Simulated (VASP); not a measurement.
# ScGe (Cmcm) in VASP: notebook

ScGe is run at these levels: PBEsol; tasks: single point.

Program: VASP 6.6.1. These are calculated values, not measurements. Logs are shortened: lines on timing, memory, paths and dates and some standing lists are left out, and cuts for length are marked.

### 1 The cell of the first run

The structure is orthorhombic, space group Cmcm (No. 63). Conventional cell: a = 4.062 Å, b = 10.235 Å, c = 3.825 Å, α = 90.00°, β = 90.00°, γ = 90.00°. Sc (site symmetry m2m) has 7 Ge at 2.80 to 3.08 Å and 8 Sc at 3.39 to 3.82 Å within 3.9 Å. Within 3.5 Å of Ge (site symmetry m2m) lie 2 Ge at 2.65 Å and 7 Sc at 2.80 to 3.08 Å.

### 2 Single point, PBEsol

Contents of INCAR:

```
SYSTEM = ScGe
  PREC = Accurate
  ENCUT = 520
  EDIFF = 1E-6
  ISMEAR = -1
  SIGMA = 0.15
  LREAL = .FALSE.
  LASPH = .TRUE.
  NELM = 60
  ALGO = Normal
  ISIF = 2
  LWAVE = .FALSE.
  LCHARG = .FALSE.
  GGA = PS
  NBANDS = 33
```

Contents of KPOINTS:

```
Automatic mesh
0
G
  6 6 6
  0 0 0
```

Contents of POSCAR:

```
ScGe
1.0
    2.0312275650     -5.1173030037      0.0000000000
    2.0312275650      5.1173030037      0.0000000000
    0.0000000000      0.0000000000      3.8246301441
Sc Ge
2 2
Direct
    0.8630090000      0.1369910000      0.7500000000
    0.1369910000      0.8630090000      0.2500000000
    0.5895070000      0.4104930000      0.7500000000
    0.4104930000      0.5895070000      0.2500000000
```

Potentials or basis: VASP PAW PBE potentials, release 64 (Sc_sv, Ge_d).

Command:

```bash
> cat potpaw_PBE.64/Sc_sv/POTCAR potpaw_PBE.64/Ge_d/POTCAR > POTCAR
> mpirun -np 1 vasp_std > vasp.out
```

OUTCAR:

```text
SYSTEM = ScGe
   PREC = Accurate
   ENCUT = 520
   EDIFF = 1E-6
   ISMEAR = -1
   LREAL = .FALSE.
   LASPH = .TRUE.
   NELM = 60
   ISIF = 2
   GGA = PS

 ion  position               nearest neighbor table
   1  0.863  0.137  0.750-   3 2.80   4 2.83   4 2.83   4 2.83   4 2.83   3 3.08   3 3.08   2 3.39
                             2 3.39
   2  0.137  0.863  0.250-   4 2.80   3 2.83   3 2.83   3 2.83   3 2.83   4 3.08   4 3.08   1 3.39
                             1 3.39
   3  0.590  0.410  0.750-   4 2.65   4 2.65   1 2.80   2 2.83   2 2.83   2 2.83   2 2.83   1 3.08
                             1 3.08
   4  0.410  0.590  0.250-   3 2.65   3 2.65   2 2.80   1 2.83   1 2.83   1 2.83   1 2.83   2 3.08
                             2 3.08

  LATTYP: Found a base centered orthorhombic cell.
 ALAT       =     4.0624551300
 B/A-ratio  =     2.5193154582
 C/A-ratio  =     0.9414578184

  Lattice vectors:

 A1 = (   2.0312275650,  -5.1173030037,   0.0000000000)
 A2 = (   2.0312275650,   5.1173030037,   0.0000000000)
 A3 = (   0.0000000000,   0.0000000000,   3.8246301441)

Analysis of symmetry for initial positions (statically):
=====================================================================
 Subroutine PRICEL returns:
 Original cell was already a primitive cell.

 Routine SETGRP: Setting up the symmetry group for a
 base centered orthorhombic supercell.

 Subroutine GETGRP returns: Found  8 space group operations
 (whereof  4 operations were pure point group operations)
 out of a pool of  8 trial point group operations.

The static configuration has the point symmetry C_2h.
 The point group associated with its full space group is D_2h.

Analysis of symmetry for dynamics (positions and initial velocities):
=====================================================================
 Subroutine PRICEL returns:
 Original cell was already a primitive cell.

 Routine SETGRP: Setting up the symmetry group for a
 base centered orthorhombic supercell.

 Subroutine GETGRP returns: Found  8 space group operations
 (whereof  4 operations were pure point group operations)
 out of a pool of  8 trial point group operations.

The dynamic configuration has the point symmetry C_2h.
 The point group associated with its full space group is D_2h.

 Subroutine INISYM returns: Found  8 space group operations
 (whereof  4 operations are pure point group operations),
 and found     1 'primitive' translations

----------------------------------------------------------------------------------------

                                     Primitive cell

  volume of cell :      79.5095

  direct lattice vectors                    reciprocal lattice vectors
     2.031227565 -5.117303004  0.000000000     0.246156565 -0.097707718  0.000000000
     2.031227565  5.117303004  0.000000000     0.246156565  0.097707718  0.000000000
     0.000000000  0.000000000  3.824630144     0.000000000  0.000000000  0.261463191

  length of vectors
     5.505694820  5.505694820  3.824630144     0.264839296  0.264839296  0.261463191

  position of ions in fractional coordinates (direct lattice)
     0.863009000  0.136991000  0.750000000
     0.136991000  0.863009000  0.250000000
     0.589507000  0.410493000  0.750000000
     0.410493000  0.589507000  0.250000000

  ion indices of the primitive-cell ions
   primitive index   ion index
                 1           1
                 2           2
                 3           3
                 4           4

----------------------------------------------------------------------------------------

 KPOINTS: Automatic mesh

Automatic generation of k-mesh.
 Grid dimensions read from file:
 generate k-points for:    6    6    6

 Generating k-lattice:

  Cartesian coordinates                     Fractional coordinates (reciprocal lattice)
     0.041026094 -0.016284620  0.000000000     0.166666667  0.000000000  0.000000000
     0.041026094  0.016284620  0.000000000     0.000000000  0.166666667  0.000000000
     0.000000000  0.000000000  0.043577198     0.000000000  0.000000000  0.166666667

  Length of vectors
     0.044139883  0.044139883  0.043577198

  Shift w.r.t. Gamma in fractional coordinates (k-lattice)
     0.000000000  0.000000000  0.000000000

 Subroutine IBZKPT returns following result:
 ===========================================

 Found     52 irreducible k-points:

 Following reciprocal coordinates:
            Coordinates               Weight
  0.000000  0.000000  0.000000      1.000000
  0.166667  0.000000  0.000000      4.000000
  0.333333 -0.000000  0.000000      4.000000
  0.500000 -0.000000  0.000000      2.000000
  0.166667  0.166667  0.000000      2.000000
  0.333333  0.166667  0.000000      4.000000
[... 16 lines left out ...]
  0.333333  0.333333  0.166667      4.000000
  0.500000  0.333333  0.166667      8.000000
 [... further k-points ...]
   k-points           NKPTS =     52   k-points in BZ     NKDIM =     52   number of bands    NBANDS=     33
   number of dos      NEDOS =    301   number of ions     NIONS =      4
   total plane-waves  NPLWV =  49392
   dimension x,y,z NGX =    42 NGY =   42 NGZ =   28
   dimension x,y,z NGXF=    84 NGYF=   84 NGZF=   56
   ions per type =               2   2
   NGX,Y,Z   is equivalent  to a cutoff of  12.68, 12.68, 12.17 a.u.
   NGXF,Y,Z  is equivalent  to a cutoff of  25.36, 25.36, 24.34 a.u.
 SYSTEM =  ScGe
   PREC   = accura    normal or accurate (medium, high low for compatibility)
   ISTART =      0    job   : 0-new  1-cont  2-samecut
   ICHARG =      2    charge: 1-file 2-atom 10-const
   ISPIN  =      1    spin polarized calculation?
   LNONCOLLINEAR =      F non collinear calculations
   LSORBIT =      F    spin-orbit coupling
   LASPH  =      T    aspherical Exc in radial PAW
   ENCUT  =  520.0 eV  38.22 Ry    6.18 a.u.  10.24 10.24  7.11*2*pi/ulx,y,z
   NELM   =     60;   NELMIN=  2; NELMDL= -5     # of ELM steps
   EDIFF  = 0.1E-05   stopping-criterion for ELM
   LREAL  =      F    real-space projection
   EDIFFG = 0.1E-04   stopping-criterion for IOM
   NSW    =      0    number of steps for IOM
   IBRION =     -1    ionic relax: 0-MD 1-quasi-New 2-CG
   NFREE  =      0    steps in history (QN), initial steepest desc. (CG)
   ISIF   =      2    stress and relaxation
   ISYM   =      2    0-nonsym 1-usesym 2-fastsym
   POTIM  = 0.5000    time-step for ionic-motion
   TEBEG  =    0.0;   TEEND  =   0.0 temperature during run
   PSTRESS=    0.0 pullay stress
   NELECT =      50.0000    total number of electrons
   NUPDOWN=      -1.0000    fix difference up-down
   EMIN   =  10.00;   EMAX   =-10.00  energy-range for DOS
   EFERMI =   0.00;   METHOD = LEGACY
   ISMEAR =    -1;   SIGMA  =   0.15  broadening in eV -4-tet -1-fermi 0-gaus
   EFERMI_NEDOS =   21; number of points for ismear=-14 and -15
   IALGO  =     38    algorithm
   IMIX   =      4    mixing-type and parameters
     AMIX     =   0.40;   BMIX     =  1.00
     AMIX_MAG =   1.60;   BMIX_MAG =  1.00
  volume/ion in A,a.u.               =      19.88       134.14
  Fermi-wavevector in a.u.,A,eV,Ry     =   1.402572  2.650476 26.765486  1.967208
  Thomas-Fermi vector in A             =   2.525320
   LORBIT       =      0    0 simple, 1 ext, 2 COOP (PROOUT), +10 PAW based schemes
   GGA     = PS    functional components
   LHFCALC =     F    Hartree Fock is set to
   AEXX    =    0.0000 exact exchange contribution
   IVDW    =     0    specifies the selected vdW correction
   LEPSILON=     F    determine dielectric tensor
   LRPA    =     F    only Hartree local field effects (RPA)
 non-spin polarized calculation
  energy-cutoff  :      520.00
  volume of cell :       79.51
 maximum number of plane-waves:      2167
 NGX is ok and might be reduce to    42
   NGX = 21   NGY = 21   NGZ = 15

 number of electron      49.9999996 magnetization

 Free energy of the ion-electron system (eV)
  ---------------------------------------------------
  ext. energy  EPLUGINS =         0.00000000
  ---------------------------------------------------
  free energy    TOTEN  =       -26.68205001 eV

  energy without entropy =      -26.51582246  energy(sigma->0) =      -26.59893623

 E-fermi :   5.4915     XC(G=0): -10.9678

 val. band max:        5.4768243928   @ k =   0.1667   0.0000   0.1667
 cond. band min:       5.5184311877   @ k =   0.5000  -0.0000   0.3333
 fundamental gap:      0.0416067949
 Fermi energy:         5.4914658984

 k-point     1 :       0.0000    0.0000    0.0000
  band No.  band energies     occupation
      1     -43.8142      2.00000
      2     -43.7901      2.00000
      3     -22.6325      2.00000
      4     -22.5598      2.00000
      5     -22.5371      2.00000
      6     -22.5357      2.00000
[... 25 lines left out ...]
     32       8.6016      0.00000
     33       8.6302      0.00000

 k-point     2 :       0.1667    0.0000    0.0000
  band No.  band energies     occupation
      1     -43.8127      2.00000
      2     -43.7909      2.00000
      3     -22.6287      2.00000
      4     -22.5702      2.00000
      5     -22.5439      2.00000
      6     -22.5332      2.00000
[... 25 lines left out ...]
     32       8.6280      0.00000
     33       8.8590      0.00000

 k-point     3 :       0.3333   -0.0000    0.0000
  band No.  band energies     occupation
      1     -43.8094      2.00000
      2     -43.7929      2.00000
      3     -22.6233      2.00000
      4     -22.5920      2.00000
      5     -22.5514      2.00000
      6     -22.5268      2.00000
[... 25 lines left out ...]
     32       8.5089      0.00000
     33       9.1635      0.00000

 k-point     4 :       0.5000   -0.0000    0.0000
  band No.  band energies     occupation
      1     -43.8073      2.00000
      2     -43.7943      2.00000
      3     -22.6221      2.00000
      4     -22.6037      2.00000
      5     -22.5510      2.00000
      6     -22.5223      2.00000
[... 673 lines left out ...]
     32       8.6050      0.00000
     33       9.0815      0.00000

 k-point    23 :       0.3333    0.3333    0.1667
  band No.  band energies     occupation
      1     -43.8037      2.00000
      2     -43.7972      2.00000
      3     -22.6151      2.00000
      4     -22.5775      2.00000
      5     -22.5702      2.00000
      6     -22.5268      2.00000
[... 25 lines left out ...]
     32       8.4185      0.00000
     33       9.2517      0.00000

 k-point    24 :       0.5000    0.3333    0.1667
  band No.  band energies     occupation
      1     -43.8040      2.00000
      2     -43.7982      2.00000
      3     -22.6024      2.00000
      4     -22.5771      2.00000
      5     -22.5571      2.00000
      6     -22.5261      2.00000
[... 25 lines left out ...]
     32       8.2475      0.00000
     33       8.8842      0.00000

 [... further k-points ...]
[... 5 lines left out ...]
  --------------------------------------------------------------------------------------
  -------------------------------------------------------------------------------------
  Total       -2.8414945     -2.8057278     -2.6080759      0.0000000     -0.0000000      0.0000000
  in kB      -57.2582730    -56.5375466    -52.5547114      0.0000000     -0.0000000      0.0000000
  external PRESSURE =     -55.4501770 kB  Pullay stress =       0.0000000 kB

 VOLUME and BASIS-vectors are now :
 -----------------------------------------------------------------------------
  energy-cutoff  :      520.00
  volume of cell :       79.51
      direct lattice vectors                 reciprocal lattice vectors
     2.031227565 -5.117303004  0.000000000     0.246156565 -0.097707718  0.000000000
     2.031227565  5.117303004  0.000000000     0.246156565  0.097707718  0.000000000
     0.000000000  0.000000000  3.824630144     0.000000000  0.000000000  0.261463191

 POSITION                                       TOTAL-FORCE (eV/Angst)
 -----------------------------------------------------------------------------------
      2.03123     -3.71525      2.86847         0.000000     -0.104150     -0.000000
      2.03123      3.71525      0.95616         0.000000      0.104150     -0.000000
      2.03123     -0.91607      2.86847         0.000000      0.036093     -0.000000
      2.03123      0.91607      0.95616         0.000000     -0.036093      0.000000
 -----------------------------------------------------------------------------------
    total drift:                                0.000000     -0.000000     -0.000000

  FREE ENERGIE OF THE ION-ELECTRON SYSTEM (eV)
  ---------------------------------------------------
  free  energy   TOTEN  =       -26.6820500082 eV

  energy  without entropy=      -26.5158224567  energy(sigma->0) =      -26.59893623
```

It took 1.7 min on 1 thread of AMD EPYC 9R45 (Zen 5), shared host; peak memory 0.25 GiB.

What came out:

| Quantity | Value |
| --- | --- |
| Free energy | -26.6821 eV |
| Pressure | -5.5 GPa |
| Largest force | 0.104 eV/Å |
| Band gap on the k mesh | zero (bands 25 and 26 overlap by 1.87 eV) |

Forces in eV/Å, atoms in the order of the input:
```
Sc   0.000 -0.104  0.000
Sc   0.000  0.104  0.000
Ge   0.000  0.036  0.000
Ge   0.000 -0.036  0.000
```

Stress tensor (GPa, compression positive):
```
-5.73  0.00  0.00
 0.00 -5.65  0.00
 0.00  0.00 -5.26
```

Caveat: the cell stands under tension; the PAW data sets were made with another functional, which shifts forces and pressure a little.

(Part 1 of 2 ends here.)

The gap in the log of VASP goes by the Fermi energy; the results here count the filled bands.